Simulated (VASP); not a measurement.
A run of VASP 6.6.1:

File INCAR:

```
PREC = Accurate
ENCUT = 520
EDIFF = 1E-7
ISMEAR = 0
SIGMA = 0.1
LREAL = F
LASPH = T
NELM = 150
ALGO = Normal
ISIF = 2
LWAVE = F
LCHARG = F
ISPIN = 2
MAGMOM = 3 0
LORBIT = 11
LMAXMIX = 4
GGA = PE
NBANDS = 22
```

Contents of KPOINTS:

```
Automatic mesh
0
Gamma
  6 6 4
```

File POSCAR:

```
CrIr
1.0
    2.6675331477      0.0000000000      0.0000000000
   -1.3337665739      2.3101514714      0.0000000000
    0.0000000000      0.0000000000      4.1997431500
Cr Ir
1 1
Direct
    0.6666666700      0.3333333300      0.0000000000
    0.3333333300      0.6666666700      0.5000000000
```

Potentials or basis: VASP PAW PBE potentials, release 64 (Cr_pv, Ir).

The run is started by

```bash
$ cat potpaw_PBE.64/Cr_pv/POTCAR potpaw_PBE.64/Ir/POTCAR > POTCAR
$ mpirun -np 1 vasp_std > vasp.out
```

Hardware: 1 thread of Intel(R) Xeon(R) 6975P-C (Granite Rapids) (shared host).

Problem. Estimate the wall time of this run.

Solution. Run time: 14 s on 1 thread of Intel(R) Xeon(R) 6975P-C (Granite Rapids), on a shared host, peak memory 0.15 GiB. Counts: scf iterations 18, k points 21.
